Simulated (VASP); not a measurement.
# CsCdBrCl2 (P4/mmm) in VASP: single point with PBE

Aim: the single point of CsCdBrCl2 with PBE.

All numbers are computed with VASP 6.6.1; they aren't measurements. Logs are shortened: lines on timing, memory, paths and dates and some standing lists are left out, and cuts for length are marked.

## Step 1: The cell of the first run

The structure is tetragonal, space group P4/mmm (No. 123). The conventional cell has a = 5.340 Å, b = 5.340 Å, c = 5.591 Å, α = 90.00°, β = 90.00°, γ = 90.00°. Within 5.0 Å of Cs (site symmetry 4/mmm) lie 4 Br at 3.78 Å and 8 Cl at 3.87 Å and 8 Cd at 4.70 Å. Cd (site symmetry 4/mmm) has 4 Cl at 2.67 Å and 2 Br at 2.80 Å within 3.5 Å. Within 3.9 Å of Br (site symmetry 4/mmm) lie 2 Cd at 2.80 Å and 4 Cs at 3.78 Å and 8 Cl at 3.87 Å. Within 3.5 Å of Cl (site symmetry mmm) lie 2 Cd at 2.67 Å.

## Step 2: Single point, PBE

INCAR reads:

```
PREC = Accurate ; ENCUT = 520
EDIFF = 1E-6 ; ISMEAR = 0
SIGMA = 0.01 ; LREAL = F
LASPH = T ; NELM = 80
ALGO = Normal ; ISIF = 2
LWAVE = F ; LCHARG = T
GGA = PE ; LELF = T
LVHAR = T ; NBANDS = 29
```

KPOINTS reads:

```
Automatic mesh
0
Gamma
  4 4 4
```

POSCAR reads:

```
CsCdBrCl2
1.0
    5.3403467712      0.0000000000      0.0000000000
    0.0000000000      5.3403467712      0.0000000000
    0.0000000000      0.0000000000      5.5911869701
Cs Cd Br Cl
1 1 1 2
Direct
    0.0000000000      0.0000000000      0.0000000000
    0.5000000000      0.5000000000      0.5000000000
    0.5000000000      0.5000000000      0.0000000000
    0.5000000000      0.0000000000      0.5000000000
    0.0000000000      0.5000000000      0.5000000000
```

Potentials or basis: VASP PAW PBE potentials, release 64 (Cs_sv, Cd, Br, Cl).

Run with:

```bash
$ cat potpaw_PBE.64/Cs_sv/POTCAR potpaw_PBE.64/Cd/POTCAR potpaw_PBE.64/Br/POTCAR potpaw_PBE.64/Cl/POTCAR > POTCAR
$ mpirun -np 1 vasp_std > vasp.out
```

OUTCAR:

```text
PREC = Accurate
   ENCUT = 520
   EDIFF = 1E-6
   ISMEAR = 0
   LREAL = F
   LASPH = T
   NELM = 80
   ISIF = 2
   GGA = PE

 ion  position               nearest neighbor table
   1  0.000  0.000  0.000-
   2  0.500  0.500  0.500-   4 2.67   5 2.67   4 2.67   5 2.67   3 2.80   3 2.80
   3  0.500  0.500  0.000-   2 2.80   2 2.80
   4  0.500  0.000  0.500-   2 2.67   2 2.67
   5  0.000  0.500  0.500-   2 2.67   2 2.67

  LATTYP: Found a simple tetragonal cell.
 ALAT       =     5.3403467712
 C/A-ratio  =     1.0469707698

  Lattice vectors:

 A1 = (   5.3403467712,   0.0000000000,   0.0000000000)
 A2 = (   0.0000000000,   5.3403467712,   0.0000000000)
 A3 = (   0.0000000000,   0.0000000000,   5.5911869701)

Analysis of symmetry for initial positions (statically):
=====================================================================
 Subroutine PRICEL returns:
 Original cell was already a primitive cell.

 Routine SETGRP: Setting up the symmetry group for a
 simple tetragonal supercell.

 Subroutine GETGRP returns: Found 16 space group operations
 (whereof 16 operations were pure point group operations)
 out of a pool of 16 trial point group operations.

The static configuration has the point symmetry D_4h.

Analysis of symmetry for dynamics (positions and initial velocities):
=====================================================================
 Subroutine PRICEL returns:
 Original cell was already a primitive cell.

 Routine SETGRP: Setting up the symmetry group for a
 simple tetragonal supercell.

 Subroutine GETGRP returns: Found 16 space group operations
 (whereof 16 operations were pure point group operations)
 out of a pool of 16 trial point group operations.

The dynamic configuration has the point symmetry D_4h.

 Subroutine INISYM returns: Found 16 space group operations
 (whereof 16 operations are pure point group operations),
 and found     1 'primitive' translations

----------------------------------------------------------------------------------------

                                     Primitive cell

  volume of cell :     159.4568

  direct lattice vectors                    reciprocal lattice vectors
     5.340346771  0.000000000  0.000000000     0.187253758  0.000000000  0.000000000
     0.000000000  5.340346771  0.000000000     0.000000000  0.187253758  0.000000000
     0.000000000  0.000000000  5.591186970     0.000000000  0.000000000  0.178852899

  length of vectors
     5.340346771  5.340346771  5.591186970     0.187253758  0.187253758  0.178852899

  position of ions in fractional coordinates (direct lattice)
     0.000000000  0.000000000  0.000000000
     0.500000000  0.500000000  0.500000000
     0.500000000  0.500000000  0.000000000
     0.500000000  0.000000000  0.500000000
     0.000000000  0.500000000  0.500000000

  ion indices of the primitive-cell ions
   primitive index   ion index
                 1           1
                 2           2
                 3           3
                 4           4
                 5           5

----------------------------------------------------------------------------------------

 KPOINTS: Automatic mesh

Automatic generation of k-mesh.
 Grid dimensions read from file:
 generate k-points for:    4    4    4

 Generating k-lattice:

  Cartesian coordinates                     Fractional coordinates (reciprocal lattice)
     0.046813439  0.000000000  0.000000000     0.250000000  0.000000000  0.000000000
     0.000000000  0.046813439  0.000000000     0.000000000  0.250000000  0.000000000
     0.000000000  0.000000000  0.044713225     0.000000000  0.000000000  0.250000000

  Length of vectors
     0.046813439  0.046813439  0.044713225

  Shift w.r.t. Gamma in fractional coordinates (k-lattice)
     0.000000000  0.000000000  0.000000000

 Subroutine IBZKPT returns following result:
 ===========================================

 Found     18 irreducible k-points:

 Following reciprocal coordinates:
            Coordinates               Weight
  0.000000  0.000000  0.000000      1.000000
  0.250000  0.000000  0.000000      4.000000
  0.500000  0.000000  0.000000      2.000000
  0.250000  0.250000  0.000000      4.000000
  0.500000  0.250000  0.000000      4.000000
  0.500000  0.500000  0.000000      1.000000
[... 10 lines left out ...]
  0.500000  0.250000  0.500000      4.000000
  0.500000  0.500000  0.500000      1.000000
   k-points           NKPTS =     18   k-points in BZ     NKDIM =     18   number of bands    NBANDS=     29
   number of dos      NEDOS =    301   number of ions     NIONS =      5
   total plane-waves  NPLWV =  67200
   dimension x,y,z NGX =    40 NGY =   40 NGZ =   42
   dimension x,y,z NGXF=    80 NGYF=   80 NGZF=   84
   ions per type =               1   1   1   2
   NGX,Y,Z   is equivalent  to a cutoff of  12.45, 12.45, 12.49 a.u.
   NGXF,Y,Z  is equivalent  to a cutoff of  24.90, 24.90, 24.98 a.u.
 SYSTEM =  unknown system
   PREC   = accura    normal or accurate (medium, high low for compatibility)
   ISTART =      0    job   : 0-new  1-cont  2-samecut
   ICHARG =      2    charge: 1-file 2-atom 10-const
   ISPIN  =      1    spin polarized calculation?
   LNONCOLLINEAR =      F non collinear calculations
   LSORBIT =      F    spin-orbit coupling
   LASPH  =      T    aspherical Exc in radial PAW
   ENCUT  =  520.0 eV  38.22 Ry    6.18 a.u.   9.93  9.93 10.40*2*pi/ulx,y,z
   NELM   =     80;   NELMIN=  2; NELMDL= -5     # of ELM steps
   EDIFF  = 0.1E-05   stopping-criterion for ELM
   LREAL  =      F    real-space projection
   EDIFFG = 0.1E-04   stopping-criterion for IOM
   NSW    =      0    number of steps for IOM
   IBRION =     -1    ionic relax: 0-MD 1-quasi-New 2-CG
   NFREE  =      0    steps in history (QN), initial steepest desc. (CG)
   ISIF   =      2    stress and relaxation
   ISYM   =      2    0-nonsym 1-usesym 2-fastsym
   POTIM  = 0.5000    time-step for ionic-motion
   TEBEG  =    0.0;   TEEND  =   0.0 temperature during run
   PSTRESS=    0.0 pullay stress
   NELECT =      42.0000    total number of electrons
   NUPDOWN=      -1.0000    fix difference up-down
   EMIN   =  10.00;   EMAX   =-10.00  energy-range for DOS
   EFERMI =   0.00;   METHOD = LEGACY
   ISMEAR =     0;   SIGMA  =   0.01  broadening in eV -4-tet -1-fermi 0-gaus
   EFERMI_NEDOS =   21; number of points for ismear=-14 and -15
   IALGO  =     38    algorithm
   IMIX   =      4    mixing-type and parameters
     AMIX     =   0.40;   BMIX     =  1.00
     AMIX_MAG =   1.60;   BMIX_MAG =  1.00
  volume/ion in A,a.u.               =      31.89       215.21
  Fermi-wavevector in a.u.,A,eV,Ry     =   1.049406  1.983090 14.983461  1.101253
  Thomas-Fermi vector in A             =   2.184367
   LORBIT       =      0    0 simple, 1 ext, 2 COOP (PROOUT), +10 PAW based schemes
   GGA     = PE    functional components
   LHFCALC =     F    Hartree Fock is set to
   AEXX    =    0.0000 exact exchange contribution
   IVDW    =     0    specifies the selected vdW correction
   LEPSILON=     F    determine dielectric tensor
   LRPA    =     F    only Hartree local field effects (RPA)
 non-spin polarized calculation
 Gauss-broadening in eV      SIGMA  =   0.01
  energy-cutoff  :      520.00
  volume of cell :      159.46
 maximum number of plane-waves:      4328
 NGX is ok and might be reduce to    40
   NGX = 19   NGY = 19   NGZ = 21

 number of electron      41.9999992 magnetization

 Free energy of the ion-electron system (eV)
  ---------------------------------------------------
  ext. energy  EPLUGINS =         0.00000000
  ---------------------------------------------------
  free energy    TOTEN  =       -13.89685013 eV

  energy without entropy =      -13.89685013  energy(sigma->0) =      -13.89685013

 E-fermi :  -0.3987     XC(G=0):  -8.2769

 val. band max:       -0.4767610132   @ k =   0.5000   0.5000   0.5000
 cond. band min:       0.7944757787   @ k =   0.0000   0.0000   0.0000
 fundamental gap:      1.2712367919
 Fermi energy:        -0.3986527916

 k-point     1 :       0.0000    0.0000    0.0000
  band No.  band energies     occupation
      1     -19.6932      2.00000
      2     -13.8410      2.00000
      3     -13.4464      2.00000
      4     -13.3100      2.00000
      5      -7.1812      2.00000
      6      -7.1812      2.00000
[... 21 lines left out ...]
     28       6.7400      0.00000
     29      10.2711      0.00000

 k-point     2 :       0.2500    0.0000    0.0000
  band No.  band energies     occupation
      1     -19.6904      2.00000
      2     -13.7762      2.00000
      3     -13.4635      2.00000
      4     -13.3197      2.00000
      5      -7.2455      2.00000
      6      -7.2006      2.00000
[... 21 lines left out ...]
     28       7.3598      0.00000
     29       9.2367      0.00000

 k-point     3 :       0.5000    0.0000    0.0000
  band No.  band energies     occupation
      1     -19.6877      2.00000
      2     -13.6963      2.00000
      3     -13.4953      2.00000
      4     -13.3283      2.00000
      5      -7.4957      2.00000
      6      -7.2189      2.00000
[... 21 lines left out ...]
     28       8.0266      0.00000
     29       8.3697      0.00000

 k-point     4 :       0.2500    0.2500    0.0000
  band No.  band energies     occupation
      1     -19.6880      2.00000
      2     -13.7073      2.00000
      3     -13.4725      2.00000
      4     -13.3337      2.00000
      5      -7.3213      2.00000
      6      -7.2003      2.00000
[... 405 lines left out ...]
     28       7.9761      0.00000
     29       8.3044      0.00000

 k-point    17 :       0.5000    0.2500    0.5000
  band No.  band energies     occupation
      1     -19.6835      2.00000
      2     -13.5478      2.00000
      3     -13.4957      2.00000
      4     -13.3317      2.00000
      5      -7.5940      2.00000
      6      -7.4319      2.00000
[... 21 lines left out ...]
     28       7.9038      0.00000
     29       8.0580      0.00000

 k-point    18 :       0.5000    0.5000    0.5000
  band No.  band energies     occupation
      1     -19.6818      2.00000
      2     -13.4912      2.00000
      3     -13.4912      2.00000
      4     -13.3241      2.00000
      5      -7.6054      2.00000
      6      -7.5890      2.00000
[... 21 lines left out ...]
     28       7.9124      0.00000
     29       7.9124      0.00000

------------------------ aborting loop because EDIFF is reached ----------------------------------------

  FORCE on cell =-STRESS in cart. coord.  units (eV):
  Direction    XX          YY          ZZ          XY          YZ          ZX
  --------------------------------------------------------------------------------------
  -------------------------------------------------------------------------------------
  Total        0.1171907      0.1171907      0.1335113      0.0000000     -0.0000000      0.0000000
  in kB        1.1774999      1.1774999      1.3414845      0.0000000     -0.0000000      0.0000000
  external PRESSURE =       1.2321614 kB  Pullay stress =       0.0000000 kB

 VOLUME and BASIS-vectors are now :
 -----------------------------------------------------------------------------
  energy-cutoff  :      520.00
  volume of cell :      159.46
      direct lattice vectors                 reciprocal lattice vectors
     5.340346771  0.000000000  0.000000000     0.187253758  0.000000000  0.000000000
     0.000000000  5.340346771  0.000000000     0.000000000  0.187253758  0.000000000
     0.000000000  0.000000000  5.591186970     0.000000000  0.000000000  0.178852899

 POSITION                                       TOTAL-FORCE (eV/Angst)
 -----------------------------------------------------------------------------------
      0.00000      0.00000      0.00000         0.000000      0.000000      0.000000
      2.67017      2.67017      2.79559         0.000000      0.000000      0.000000
      2.67017      2.67017      0.00000         0.000000      0.000000      0.000000
      2.67017      0.00000      2.79559         0.000000      0.000000      0.000000
      0.00000      2.67017      2.79559         0.000000      0.000000      0.000000
 -----------------------------------------------------------------------------------
    total drift:                                0.000000      0.000000     -0.000000

  FREE ENERGIE OF THE ION-ELECTRON SYSTEM (eV)
  ---------------------------------------------------
  free  energy   TOTEN  =       -13.8968501271 eV

  energy  without entropy=      -13.8968501271  energy(sigma->0) =      -13.89685013
```

It took 46 s on 1 thread of Intel Xeon Platinum 8559C (Emerald Rapids), shared host; peak memory 0.29 GiB.

What came out:

```
Free energy            : -13.8969 eV
Pressure               : 0.1 GPa
Band gap on the k mesh : 1.27 eV (least direct gap 1.65 eV)
```

Caveat: spin-orbit coupling is left out, which moves the levels of the heavy elements. A k mesh can miss the band edges.
